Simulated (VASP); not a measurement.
# Te4Mo2WS2 in VASP: single point with r2SCAN

Aim: the single point of Te4Mo2WS2 with r2SCAN.

Program: VASP 6.6.1. These are calculated values, not measurements. Logs are shortened: lines on timing, memory, paths and dates and some standing lists are left out, and cuts for length are marked.

## (1) The cell of the first run

The cell holds a slab with vacuum, 9 atoms: a = 3.423 Å, b = 3.423 Å, c = 31.605 Å, α = 90.00°, β = 90.00°, γ = 120.00°.

## (2) Single point, r2SCAN

POSCAR reads:

```
Te4Mo2WS2
1.0
    3.4227563057      0.0000000000      0.0000000000
   -1.7113781529      2.9641939117      0.0000000000
    0.0000000000      0.0000000000     31.6051590000
Te Mo W S
4 2 1 2
Direct
    0.6666666700      0.3333333300      0.7098410000
    0.6666666700      0.3333333300      0.1724740000
    0.6666666700      0.3333333300      0.8275260000
    0.6666666700      0.3333333300      0.2901590000
    0.3333333300      0.6666666700      0.7686830000
    0.3333333300      0.6666666700      0.2313170000
    0.6666666700      0.3333333300      0.0000000000
    0.3333333300      0.6666666700      0.0475090000
    0.3333333300      0.6666666700      0.9524910000
```

INCAR.step1 reads:

```
SYSTEM = Te4Mo2WS2
PREC = Accurate
ENCUT = 520
ISMEAR = 0
SIGMA = 0.05
LREAL = .FALSE.
LASPH = .TRUE.
NELM = 60
NBANDS = 49
GGA = PE
ALGO = Normal
EDIFF = 1E-4
LWAVE = .TRUE.
LCHARG = .FALSE.
```

INCAR.step2 reads:

```
SYSTEM = Te4Mo2WS2
PREC = Accurate
ENCUT = 520
EDIFF = 1E-6
ISMEAR = 0
SIGMA = 0.05
LREAL = .FALSE.
LASPH = .TRUE.
NELM = 60
ALGO = Normal
ISIF = 2
LWAVE = .FALSE.
LCHARG = .FALSE.
METAGGA = R2SCAN
LMIXTAU = .TRUE.
NBANDS = 49
ISTART = 1
```

KPOINTS reads:

```
Automatic mesh
0
G
  9 9 1
  0 0 0
```

Potentials or basis: VASP PAW PBE potentials, release 64 (Te, Mo_sv, W_sv, S).

Run with:

```sh
> cat potpaw_PBE.64/Te/POTCAR potpaw_PBE.64/Mo_sv/POTCAR potpaw_PBE.64/W_sv/POTCAR potpaw_PBE.64/S/POTCAR > POTCAR
> cp INCAR.step1 INCAR
> mpirun -np 1 vasp_std > vasp.out
> cp INCAR.step2 INCAR
> mpirun -np 1 vasp_std > vasp.out
```

OUTCAR:

```text
SYSTEM = Te4Mo2WS2
   PREC = Accurate
   ENCUT = 520
   EDIFF = 1E-6
   ISMEAR = 0
   LREAL = .FALSE.
   LASPH = .TRUE.
   NELM = 60
   ISIF = 2
   METAGGA = R2SCAN
   ISTART = 1

 ion  position               nearest neighbor table
   1  0.667  0.333  0.710-   5 2.71   5 2.71   5 2.71
   2  0.667  0.333  0.172-   6 2.71   6 2.71   6 2.71
   3  0.667  0.333  0.828-   5 2.71   5 2.71   5 2.71
   4  0.667  0.333  0.290-   6 2.71   6 2.71   6 2.71
   5  0.333  0.667  0.769-   1 2.71   1 2.71   1 2.71   3 2.71   3 2.71   3 2.71
   6  0.333  0.667  0.231-   4 2.71   4 2.71   4 2.71   2 2.71   2 2.71   2 2.71
   7  0.667  0.333  0.000-   8 2.48   9 2.48   8 2.48   9 2.48   8 2.48   9 2.48
   8  0.333  0.667  0.048-   7 2.48   7 2.48   7 2.48
   9  0.333  0.667  0.952-   7 2.48   7 2.48   7 2.48

  LATTYP: Found a hexagonal cell.
 ALAT       =     3.4227563057
 C/A-ratio  =     9.2338326709

  Lattice vectors:

 A1 = (   3.4227563057,   0.0000000000,   0.0000000000)
 A2 = (  -1.7113781529,   2.9641939117,   0.0000000000)
 A3 = (   0.0000000000,   0.0000000000,  31.6051590000)

Analysis of symmetry for initial positions (statically):
=====================================================================
 Subroutine PRICEL returns:
 Original cell was already a primitive cell.

 Routine SETGRP: Setting up the symmetry group for a
 hexagonal supercell.

 Subroutine GETGRP returns: Found 12 space group operations
 (whereof 12 operations were pure point group operations)
 out of a pool of 24 trial point group operations.

The static configuration has the point symmetry D_3h.

Analysis of symmetry for dynamics (positions and initial velocities):
=====================================================================
 Subroutine PRICEL returns:
 Original cell was already a primitive cell.

 Routine SETGRP: Setting up the symmetry group for a
 hexagonal supercell.

 Subroutine GETGRP returns: Found 12 space group operations
 (whereof 12 operations were pure point group operations)
 out of a pool of 24 trial point group operations.

The dynamic configuration has the point symmetry D_3h.

 Subroutine INISYM returns: Found 12 space group operations
 (whereof 12 operations are pure point group operations),
 and found     1 'primitive' translations

----------------------------------------------------------------------------------------

                                     Primitive cell

  volume of cell :     320.6569

  direct lattice vectors                    reciprocal lattice vectors
     3.422756306  0.000000000  0.000000000     0.292162196  0.168679923  0.000000000
    -1.711378153  2.964193912  0.000000000     0.000000000  0.337359845  0.000000000
     0.000000000  0.000000000 31.605159000     0.000000000  0.000000000  0.031640404

  length of vectors
     3.422756306  3.422756306 31.605159000     0.337359845  0.337359845  0.031640404

  position of ions in fractional coordinates (direct lattice)
     0.666666670  0.333333330  0.709841000
     0.666666670  0.333333330  0.172474000
     0.666666670  0.333333330  0.827526000
     0.666666670  0.333333330  0.290159000
     0.333333330  0.666666670  0.768683000
     0.333333330  0.666666670  0.231317000
     0.666666670  0.333333330  0.000000000
     0.333333330  0.666666670  0.047509000
     0.333333330  0.666666670  0.952491000

  ion indices of the primitive-cell ions
   primitive index   ion index
                 1           1
                 2           2
                 3           3
                 4           4
                 5           5
                 6           6
                 7           7
                 8           8
                 9           9

----------------------------------------------------------------------------------------

 KPOINTS: Automatic mesh

Automatic generation of k-mesh.
 Grid dimensions read from file:
 generate k-points for:    9    9    1

 Generating k-lattice:

  Cartesian coordinates                     Fractional coordinates (reciprocal lattice)
     0.032462466  0.018742214  0.000000000     0.111111111  0.000000000  0.000000000
     0.000000000  0.037484427  0.000000000     0.000000000  0.111111111  0.000000000
     0.000000000  0.000000000  0.031640404     0.000000000  0.000000000  1.000000000

  Length of vectors
     0.037484427  0.037484427  0.031640404

  Shift w.r.t. Gamma in fractional coordinates (k-lattice)
     0.000000000  0.000000000  0.000000000

 Subroutine IBZKPT returns following result:
 ===========================================

 Found     12 irreducible k-points:

 Following reciprocal coordinates:
            Coordinates               Weight
  0.000000  0.000000  0.000000      1.000000
  0.111111  0.000000  0.000000      6.000000
  0.222222  0.000000  0.000000      6.000000
  0.333333  0.000000  0.000000      6.000000
  0.444444  0.000000  0.000000      6.000000
  0.111111  0.111111  0.000000      6.000000
  0.222222  0.111111  0.000000     12.000000
  0.333333  0.111111  0.000000     12.000000
  0.444444  0.111111  0.000000      6.000000
  0.222222  0.222222  0.000000      6.000000
  0.333333  0.222222  0.000000     12.000000
  0.333333  0.333333  0.000000      2.000000
   k-points           NKPTS =     12   k-points in BZ     NKDIM =     12   number of bands    NBANDS=     49
   number of dos      NEDOS =    301   number of ions     NIONS =      9
   total plane-waves  NPLWV = 188160
   dimension x,y,z NGX =    28 NGY =   28 NGZ =  240
   dimension x,y,z NGXF=    56 NGYF=   56 NGZF=  480
   ions per type =               4   2   1   2
   NGX,Y,Z   is equivalent  to a cutoff of  13.60, 13.60, 12.62 a.u.
   NGXF,Y,Z  is equivalent  to a cutoff of  27.20, 27.20, 25.25 a.u.
 SYSTEM =  Te4Mo2WS2
   PREC   = accura    normal or accurate (medium, high low for compatibility)
   ISTART =      1    job   : 0-new  1-cont  2-samecut
   ICHARG =      0    charge: 1-file 2-atom 10-const
   ISPIN  =      1    spin polarized calculation?
   LNONCOLLINEAR =      F non collinear calculations
   LSORBIT =      F    spin-orbit coupling
   LASPH  =      T    aspherical Exc in radial PAW
   ENCUT  =  520.0 eV  38.22 Ry    6.18 a.u.   6.36  6.36 58.76*2*pi/ulx,y,z
   NELM   =     60;   NELMIN=  2; NELMDL=  0     # of ELM steps
   EDIFF  = 0.1E-05   stopping-criterion for ELM
   LREAL  =      F    real-space projection
   EDIFFG = 0.1E-04   stopping-criterion for IOM
   NSW    =      0    number of steps for IOM
   IBRION =     -1    ionic relax: 0-MD 1-quasi-New 2-CG
   NFREE  =      0    steps in history (QN), initial steepest desc. (CG)
   ISIF   =      2    stress and relaxation
   ISYM   =      2    0-nonsym 1-usesym 2-fastsym
   POTIM  = 0.5000    time-step for ionic-motion
   TEBEG  =    0.0;   TEEND  =   0.0 temperature during run
   PSTRESS=    0.0 pullay stress
   NELECT =      78.0000    total number of electrons
   NUPDOWN=      -1.0000    fix difference up-down
   EMIN   =  10.00;   EMAX   =-10.00  energy-range for DOS
   EFERMI =   0.00;   METHOD = LEGACY
   ISMEAR =     0;   SIGMA  =   0.05  broadening in eV -4-tet -1-fermi 0-gaus
   EFERMI_NEDOS =   21; number of points for ismear=-14 and -15
   IALGO  =     38    algorithm
   IMIX   =      4    mixing-type and parameters
     AMIX     =   0.40;   BMIX     =  1.00
     AMIX_MAG =   1.60;   BMIX_MAG =  1.00
  volume/ion in A,a.u.               =      35.63       240.43
  Fermi-wavevector in a.u.,A,eV,Ry     =   1.021942  1.931190 14.209450  1.044365
  Thomas-Fermi vector in A             =   2.155594
   LORBIT       =      0    0 simple, 1 ext, 2 COOP (PROOUT), +10 PAW based schemes
   METAGGA = R2SCAN    functional components
   LHFCALC =     F    Hartree Fock is set to
   AEXX    =    0.0000 exact exchange contribution
   IVDW    =     0    specifies the selected vdW correction
   LEPSILON=     F    determine dielectric tensor
   LRPA    =     F    only Hartree local field effects (RPA)
 non-spin polarized calculation
 Gauss-broadening in eV      SIGMA  =   0.05
  energy-cutoff  :      520.00
  volume of cell :      320.66
 maximum number of plane-waves:      8691
 NGX is ok and might be reduce to    28
   NGX = 13   NGY = 13   NGZ =117

 number of electron      78.0000001 magnetization

 Free energy of the ion-electron system (eV)
  ---------------------------------------------------
  ext. energy  EPLUGINS =         0.00000000
  ---------------------------------------------------
  free energy    TOTEN  =      -224.90399782 eV

  energy without entropy =     -224.90256257  energy(sigma->0) =     -224.90328020

 E-fermi :   3.2389     XC(G=0):  -7.5648

 val. band max:        3.2031981762   @ k =   0.3333   0.3333   0.0000
 cond. band min:       3.2569742603   @ k =   0.3333   0.3333   0.0000
 fundamental gap:      0.0537760841
 Fermi energy:         3.2389157351

 k-point     1 :       0.0000    0.0000    0.0000
  band No.  band energies     occupation
      1     -74.0605      2.00000
      2     -59.3719      2.00000
      3     -59.3719      2.00000
      4     -37.5369      2.00000
      5     -37.5369      2.00000
      6     -37.4840      2.00000
[... 41 lines left out ...]
     48       6.8269      0.00000
     49       7.0712      0.00000

 k-point     2 :       0.1111    0.0000    0.0000
  band No.  band energies     occupation
      1     -74.0598      2.00000
      2     -59.3700      2.00000
      3     -59.3700      2.00000
      4     -37.5560      2.00000
      5     -37.5414      2.00000
      6     -37.4807      2.00000
[... 41 lines left out ...]
     48       6.6492      0.00000
     49       6.6494      0.00000

 k-point     3 :       0.2222    0.0000    0.0000
  band No.  band energies     occupation
      1     -74.0579      2.00000
      2     -59.3653      2.00000
      3     -59.3653      2.00000
      4     -37.6040      2.00000
      5     -37.5529      2.00000
      6     -37.4722      2.00000
[... 457 lines left out ...]
     48       5.9933      0.00000
     49       6.7799      0.00000

 k-point    12 :       0.3333    0.3333    0.0000
  band No.  band energies     occupation
      1     -74.0533      2.00000
      2     -59.3539      2.00000
      3     -59.3539      2.00000
      4     -37.6594      2.00000
      5     -37.6392      2.00000
      6     -37.4517      2.00000
[... 41 lines left out ...]
     48       6.0610      0.00000
     49       6.8319      0.00000

------------------------ aborting loop because EDIFF is reached ----------------------------------------

  FORCE on cell =-STRESS in cart. coord.  units (eV):
  Direction    XX          YY          ZZ          XY          YZ          ZX
  --------------------------------------------------------------------------------------
  -------------------------------------------------------------------------------------
  Total       -1.4064133     -1.4064133     -2.8045394      0.0000000      0.0000000      0.0000000
  in kB       -7.0272108     -7.0272108    -14.0130143      0.0000000      0.0000000      0.0000000
  external PRESSURE =      -9.3558120 kB  Pullay stress =       0.0000000 kB

 VOLUME and BASIS-vectors are now :
 -----------------------------------------------------------------------------
  energy-cutoff  :      520.00
  volume of cell :      320.66
      direct lattice vectors                 reciprocal lattice vectors
     3.422756306  0.000000000  0.000000000     0.292162196  0.168679923  0.000000000
    -1.711378153  2.964193912  0.000000000     0.000000000  0.337359845  0.000000000
     0.000000000  0.000000000 31.605159000     0.000000000  0.000000000  0.031640404

 POSITION                                       TOTAL-FORCE (eV/Angst)
 -----------------------------------------------------------------------------------
      1.71138      0.98806     22.43464         0.000000     -0.000000      0.225112
      1.71138      0.98806      5.45107         0.000000      0.000000      0.176245
      1.71138      0.98806     26.15409         0.000000      0.000000     -0.176245
      1.71138      0.98806      9.17052         0.000000      0.000000     -0.225112
     -0.00000      1.97613     24.29435        -0.000000      0.000000     -0.014947
     -0.00000      1.97613      7.31081        -0.000000      0.000000      0.014947
      1.71138      0.98806      0.00000         0.000000      0.000000     -0.000000
     -0.00000      1.97613      1.50153         0.000000     -0.000000     -0.250033
     -0.00000      1.97613     30.10363         0.000000     -0.000000      0.250033
 -----------------------------------------------------------------------------------
    total drift:                                0.000049     -0.000028     -0.000000

  FREE ENERGIE OF THE ION-ELECTRON SYSTEM (eV)
  ---------------------------------------------------
  free  energy   TOTEN  =      -224.9039978229 eV

  energy  without entropy=     -224.9025625684  energy(sigma->0) =     -224.90328020
```

Wall time 31 min (1 thread of AMD EPYC 7R43 (Zen 3), shared host); peak memory 0.54 GiB.

What came out:

- Free energy: -224.9040 eV
- Largest force: 0.250 eV/Å
- Band gap on the k mesh: 0.05 eV

Forces on the atoms (eV/Å):
```
Te   0.000  0.000  0.225
Te   0.000  0.000  0.176
Te   0.000  0.000 -0.176
Te   0.000  0.000 -0.225
Mo   0.000  0.000 -0.015
Mo   0.000  0.000  0.015
W    0.000  0.000  0.000
S    0.000  0.000 -0.250
S    0.000  0.000  0.250
```

Levels at points of the mesh, in eV from the valence-band top:
```
           k point  band 36  band 37  band 38  band 39  band 40  band 41  band 42  band 43
(0.00, 0.00, 0.00)    -0.72    -0.72    -0.72    -0.27     1.57     1.57     1.90     1.90
```

Caveat: the PAW data sets were made with another functional, which shifts forces and pressure a little; spin-orbit coupling is left out, which moves the levels of the heavy elements.
